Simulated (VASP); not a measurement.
# KLuO2 (R-3m) in VASP: single point with PBEsol

Aim: the single point of KLuO2 with PBEsol.

Everything below comes from runs of VASP 6.6.1. Logs are shortened: lines on timing, memory, paths and dates and some standing lists are left out, and cuts for length are marked.

## Step 1: The cell of the first run

The structure is trigonal, space group R-3m (No. 166). Conventional cell: a = 3.347 Å, b = 3.347 Å, c = 18.483 Å, α = 90.00°, β = 90.00°, γ = 120.00°. Within 3.7 Å of K (site symmetry -3m) lie 6 O at 2.75 Å and 6 K at 3.35 Å and 6 Lu at 3.64 Å. Within 3.0 Å of Lu (site symmetry -3m) lie 6 O at 2.23 Å. O (site symmetry 3m) has 3 Lu at 2.23 Å and 3 K at 2.75 Å and 3 O at 2.96 Å within 3.0 Å.

## Step 2: Single point, PBEsol

Contents of INCAR:

```
SYSTEM = KLuO2
PREC = Accurate ; ENCUT = 520
EDIFF = 1E-6 ; ISMEAR = -1
SIGMA = 0.3 ; LREAL = .FALSE.
LASPH = .TRUE. ; NELM = 60
ALGO = Normal ; ISIF = 2
LWAVE = .FALSE. ; LCHARG = .TRUE.
GGA = PS ; LELF = .TRUE.
LVHAR = .TRUE. ; NBANDS = 31
```

Contents of KPOINTS:

```
Automatic mesh
0
G
  6 6 6
  0 0 0
```

Contents of POSCAR:

```
KLuO2
1.0
    1.6737430000      0.9663360000      6.1610520000
   -1.6737430000      0.9663360000      6.1610520000
    0.0000000000     -1.9326720000      6.1610520000
K Lu O
1 1 2
Direct
    0.0000000000      0.0000000000      0.0000000000
    0.5000000000      0.5000000000      0.5000000000
    0.2273340000      0.2273340000      0.2273340000
    0.7726660000      0.7726660000      0.7726660000
```

Potentials or basis: VASP PAW PBE potentials, release 64 (K_sv, Lu, O).

Launch:

```
$ cat potpaw_PBE.64/K_sv/POTCAR potpaw_PBE.64/Lu/POTCAR potpaw_PBE.64/O/POTCAR > POTCAR
$ mpirun -np 1 vasp_std > vasp.out
```

OUTCAR:

```text
SYSTEM = KLuO2
   PREC = Accurate
   ENCUT = 520
   EDIFF = 1E-6
   ISMEAR = -1
   LREAL = .FALSE.
   LASPH = .TRUE.
   NELM = 60
   ISIF = 2
   GGA = PS

 ion  position               nearest neighbor table
   1  0.000  0.000  0.000-   4 2.75   4 2.75   3 2.75   3 2.75   4 2.75   3 2.75   2 3.64   2 3.64
                             2 3.64   2 3.64   2 3.64   2 3.64
   2  0.500  0.500  0.500-   3 2.23   3 2.23   4 2.23   4 2.23   3 2.23   4 2.23   1 3.64   1 3.64
                             1 3.64   1 3.64   1 3.64   1 3.64
   3  0.227  0.227  0.227-   2 2.23   2 2.23   2 2.23   1 2.75   1 2.75   1 2.75
   4  0.773  0.773  0.773-   2 2.23   2 2.23   2 2.23   1 2.75   1 2.75   1 2.75

  LATTYP: Found a trigonal (rhomboedric) cell.
 ALAT       =     6.4570722965
 COS(alpha) =     0.8656194967

  Lattice vectors:

 A1 = (   1.6737430000,   0.9663360000,   6.1610520000)
 A2 = (  -1.6737430000,   0.9663360000,   6.1610520000)
 A3 = (   0.0000000000,  -1.9326720000,   6.1610520000)

Analysis of symmetry for initial positions (statically):
=====================================================================
 Subroutine PRICEL returns:
 Original cell was already a primitive cell.

 Routine SETGRP: Setting up the symmetry group for a
 trigonal (rhombohedral) supercell.

 Subroutine GETGRP returns: Found 12 space group operations
 (whereof 12 operations were pure point group operations)
 out of a pool of 12 trial point group operations.

The static configuration has the point symmetry D_3d.

Analysis of symmetry for dynamics (positions and initial velocities):
=====================================================================
 Subroutine PRICEL returns:
 Original cell was already a primitive cell.

 Routine SETGRP: Setting up the symmetry group for a
 trigonal (rhombohedral) supercell.

 Subroutine GETGRP returns: Found 12 space group operations
 (whereof 12 operations were pure point group operations)
 out of a pool of 12 trial point group operations.

The dynamic configuration has the point symmetry D_3d.

 Subroutine INISYM returns: Found 12 space group operations
 (whereof 12 operations are pure point group operations),
 and found     1 'primitive' translations

----------------------------------------------------------------------------------------

                                     Primitive cell

  volume of cell :      59.7892

  direct lattice vectors                    reciprocal lattice vectors
     1.673743000  0.966336000  6.161052000     0.298731645  0.172472791  0.054103314
    -1.673743000  0.966336000  6.161052000    -0.298731645  0.172472791  0.054103314
     0.000000000 -1.932672000  6.161052000     0.000000000 -0.344945581  0.054103314

  length of vectors
     6.457072296  6.457072296  6.457072309     0.349162753  0.349162753  0.349162745

  position of ions in fractional coordinates (direct lattice)
     0.000000000  0.000000000  0.000000000
     0.500000000  0.500000000  0.500000000
     0.227334000  0.227334000  0.227334000
     0.772666000  0.772666000  0.772666000

  ion indices of the primitive-cell ions
   primitive index   ion index
                 1           1
                 2           2
                 3           3
                 4           4

----------------------------------------------------------------------------------------

 KPOINTS: Automatic mesh

Automatic generation of k-mesh.
 Grid dimensions read from file:
 generate k-points for:    6    6    6

 Generating k-lattice:

  Cartesian coordinates                     Fractional coordinates (reciprocal lattice)
     0.049788608  0.028745465  0.009017219     0.166666667 -0.000000000  0.000000000
    -0.049788608  0.028745465  0.009017219    -0.000000000  0.166666667  0.000000000
     0.000000000 -0.057490930  0.009017219     0.000000000  0.000000000  0.166666667

  Length of vectors
     0.058193792  0.058193792  0.058193791

  Shift w.r.t. Gamma in fractional coordinates (k-lattice)
     0.000000000  0.000000000  0.000000000

 Subroutine IBZKPT returns following result:
 ===========================================

 Found     32 irreducible k-points:

 Following reciprocal coordinates:
            Coordinates               Weight
  0.000000  0.000000  0.000000      1.000000
  0.166667  0.000000  0.000000      6.000000
  0.333333  0.000000  0.000000      6.000000
  0.500000  0.000000  0.000000      3.000000
  0.166667  0.166667  0.000000      6.000000
  0.333333  0.166667  0.000000     12.000000
[... 16 lines left out ...]
  0.500000  0.500000  0.166667      6.000000
 -0.333333  0.500000  0.166667     12.000000
 [... further k-points ...]
   k-points           NKPTS =     32   k-points in BZ     NKDIM =     32   number of bands    NBANDS=     31
   number of dos      NEDOS =    301   number of ions     NIONS =      4
   total plane-waves  NPLWV = 110592
   dimension x,y,z NGX =    48 NGY =   48 NGZ =   48
   dimension x,y,z NGXF=    96 NGYF=   96 NGZF=   96
   ions per type =               1   1   2
   NGX,Y,Z   is equivalent  to a cutoff of  12.36, 12.36, 12.36 a.u.
   NGXF,Y,Z  is equivalent  to a cutoff of  24.72, 24.72, 24.72 a.u.
 SYSTEM =  KLuO2
   PREC   = accura    normal or accurate (medium, high low for compatibility)
   ISTART =      0    job   : 0-new  1-cont  2-samecut
   ICHARG =      2    charge: 1-file 2-atom 10-const
   ISPIN  =      1    spin polarized calculation?
   LNONCOLLINEAR =      F non collinear calculations
   LSORBIT =      F    spin-orbit coupling
   LASPH  =      T    aspherical Exc in radial PAW
   ENCUT  =  520.0 eV  38.22 Ry    6.18 a.u.  12.01 12.01 12.01*2*pi/ulx,y,z
   NELM   =     60;   NELMIN=  2; NELMDL= -5     # of ELM steps
   EDIFF  = 0.1E-05   stopping-criterion for ELM
   LREAL  =      F    real-space projection
[... 7 lines left out ...]
   TEBEG  =    0.0;   TEEND  =   0.0 temperature during run
   PSTRESS=    0.0 pullay stress
   NELECT =      46.0000    total number of electrons
   NUPDOWN=      -1.0000    fix difference up-down
   EMIN   =  10.00;   EMAX   =-10.00  energy-range for DOS
   EFERMI =   0.00;   METHOD = LEGACY
   ISMEAR =    -1;   SIGMA  =   0.30  broadening in eV -4-tet -1-fermi 0-gaus
   EFERMI_NEDOS =   21; number of points for ismear=-14 and -15
   IALGO  =     38    algorithm
   IMIX   =      4    mixing-type and parameters
     AMIX     =   0.40;   BMIX     =  1.00
     AMIX_MAG =   1.60;   BMIX_MAG =  1.00
  volume/ion in A,a.u.               =      14.95       100.87
  Fermi-wavevector in a.u.,A,eV,Ry     =   1.500098  2.834775 30.617126  2.250295
  Thomas-Fermi vector in A             =   2.611643
   LORBIT       =      0    0 simple, 1 ext, 2 COOP (PROOUT), +10 PAW based schemes
   GGA     = PS    functional components
   LHFCALC =     F    Hartree Fock is set to
   AEXX    =    0.0000 exact exchange contribution
   IVDW    =     0    specifies the selected vdW correction
   LEPSILON=     F    determine dielectric tensor
   LRPA    =     F    only Hartree local field effects (RPA)
 non-spin polarized calculation
  energy-cutoff  :      520.00
  volume of cell :       59.79
 maximum number of plane-waves:      1632
   NGX = 23   NGY = 23   NGZ = 23

 number of electron      46.0000001 magnetization

 Free energy of the ion-electron system (eV)
  ---------------------------------------------------
  ext. energy  EPLUGINS =         0.00000000
  ---------------------------------------------------
  free energy    TOTEN  =       -27.70915703 eV

  energy without entropy =      -27.70428273  energy(sigma->0) =      -27.70671988

 E-fermi :   3.2647     XC(G=0): -10.8901

 val. band max:        1.1917897815   @ k =   0.0000   0.0000   0.0000
 cond. band min:       4.7681289618   @ k =   0.0000   0.0000   0.0000
 fundamental gap:      3.5763391803
 Fermi energy:         3.2647127430

 k-point     1 :       0.0000    0.0000    0.0000
  band No.  band energies     occupation
      1     -51.9606      2.00000
      2     -27.6238      2.00000
      3     -23.1036      2.00000
      4     -22.4664      2.00000
      5     -22.4664      2.00000
      6     -15.2529      2.00000
[... 23 lines left out ...]
     30       9.9066      0.00000
     31       9.9066      0.00000

 k-point     2 :       0.1667    0.0000    0.0000
  band No.  band energies     occupation
      1     -51.9514      2.00000
      2     -27.5804      2.00000
      3     -23.0407      2.00000
      4     -22.7119      2.00000
      5     -22.5061      2.00000
      6     -14.9569      2.00000
[... 23 lines left out ...]
     30      10.4157      0.00000
     31      10.5037      0.00000

 k-point     3 :       0.3333    0.0000    0.0000
  band No.  band energies     occupation
      1     -51.9329      2.00000
      2     -27.4919      2.00000
      3     -23.1666      2.00000
      4     -22.8944      2.00000
      5     -22.5845      2.00000
      6     -14.7899      2.00000
[... 23 lines left out ...]
     30      10.1723      0.00000
     31      11.3140      0.00000

 k-point     4 :       0.5000    0.0000    0.0000
  band No.  band energies     occupation
      1     -51.9236      2.00000
      2     -27.4467      2.00000
      3     -23.3652      2.00000
      4     -22.8270      2.00000
      5     -22.6231      2.00000
      6     -14.9439      2.00000
[... 23 lines left out ...]
     30      10.6652      0.00000
     31      11.5648      0.00000

 k-point     5 :       0.1667    0.1667    0.0000
  band No.  band energies     occupation
      1     -51.9514      2.00000
      2     -27.5806      2.00000
      3     -23.0400      2.00000
      4     -22.7122      2.00000
      5     -22.5061      2.00000
      6     -14.9812      2.00000
[... 23 lines left out ...]
     30      10.4204      0.00000
     31      10.5904      0.00000
[... 542 lines left out ...]
     30      10.9766      0.00000
     31      11.2731      0.00000

 k-point    22 :      -0.1667    0.3333    0.1667
  band No.  band energies     occupation
      1     -51.9236      2.00000
      2     -27.4465      2.00000
      3     -23.2478      2.00000
      4     -22.8421      2.00000
      5     -22.7508      2.00000
      6     -14.6782      2.00000
[... 23 lines left out ...]
     30      10.4476      0.00000
     31      11.9090      0.00000

 k-point    23 :       0.5000    0.5000    0.1667
  band No.  band energies     occupation
      1     -51.9329      2.00000
      2     -27.4919      2.00000
      3     -23.1680      2.00000
      4     -22.8938      2.00000
      5     -22.5845      2.00000
      6     -14.7463      2.00000
[... 23 lines left out ...]
     30      11.0688      0.00000
     31      11.5205      0.00000

 k-point    24 :      -0.3333    0.5000    0.1667
  band No.  band energies     occupation
      1     -51.9236      2.00000
      2     -27.4464      2.00000
      3     -23.2488      2.00000
      4     -22.8421      2.00000
      5     -22.7505      2.00000
      6     -14.6644      2.00000
[... 23 lines left out ...]
     30      11.1360      0.00000
     31      11.5058      0.00000

 [... further k-points ...]
[... 5 lines left out ...]
  --------------------------------------------------------------------------------------
  -------------------------------------------------------------------------------------
  Total        0.8246125      0.8246125      0.4047674      0.0000000      0.0000000      0.0000000
  in kB       22.0972097     22.0972110     10.8465845      0.0000000      0.0000000      0.0000000
  external PRESSURE =      18.3470018 kB  Pullay stress =       0.0000000 kB

 VOLUME and BASIS-vectors are now :
 -----------------------------------------------------------------------------
  energy-cutoff  :      520.00
  volume of cell :       59.79
      direct lattice vectors                 reciprocal lattice vectors
     1.673743000  0.966336000  6.161052000     0.298731645  0.172472791  0.054103314
    -1.673743000  0.966336000  6.161052000    -0.298731645  0.172472791  0.054103314
     0.000000000 -1.932672000  6.161052000     0.000000000 -0.344945581  0.054103314

 POSITION                                       TOTAL-FORCE (eV/Angst)
 -----------------------------------------------------------------------------------
      0.00000      0.00000      0.00000         0.000000      0.000000      0.000000
      0.00000      0.00000      9.24158         0.000000      0.000000      0.000000
      0.00000      0.00000      4.20185         0.000000      0.000000      0.338131
      0.00000      0.00000     14.28131         0.000000      0.000000     -0.338131
 -----------------------------------------------------------------------------------
    total drift:                                0.000000      0.000000      0.000000

  FREE ENERGIE OF THE ION-ELECTRON SYSTEM (eV)
  ---------------------------------------------------
  free  energy   TOTEN  =       -27.7091570329 eV

  energy  without entropy=      -27.7042827306  energy(sigma->0) =      -27.70671988
```

Wall time 4 min (1 thread of Intel Xeon 8259CL, shared host); peak memory 0.38 GiB.

What came out:

```
Free energy            : -27.7092 eV
Pressure               : 1.8 GPa
Largest force          : 0.338 eV/Å
Band gap on the k mesh : 3.58 eV
```

Forces in eV/Å, atoms in the order of the input:
```
K    0.000  0.000  0.000
Lu   0.000  0.000  0.000
O    0.000  0.000  0.338
O    0.000  0.000 -0.338
```

Caveat: the PAW data sets were made with another functional, which shifts forces and pressure a little; spin-orbit coupling is left out, which moves the levels of the heavy elements.
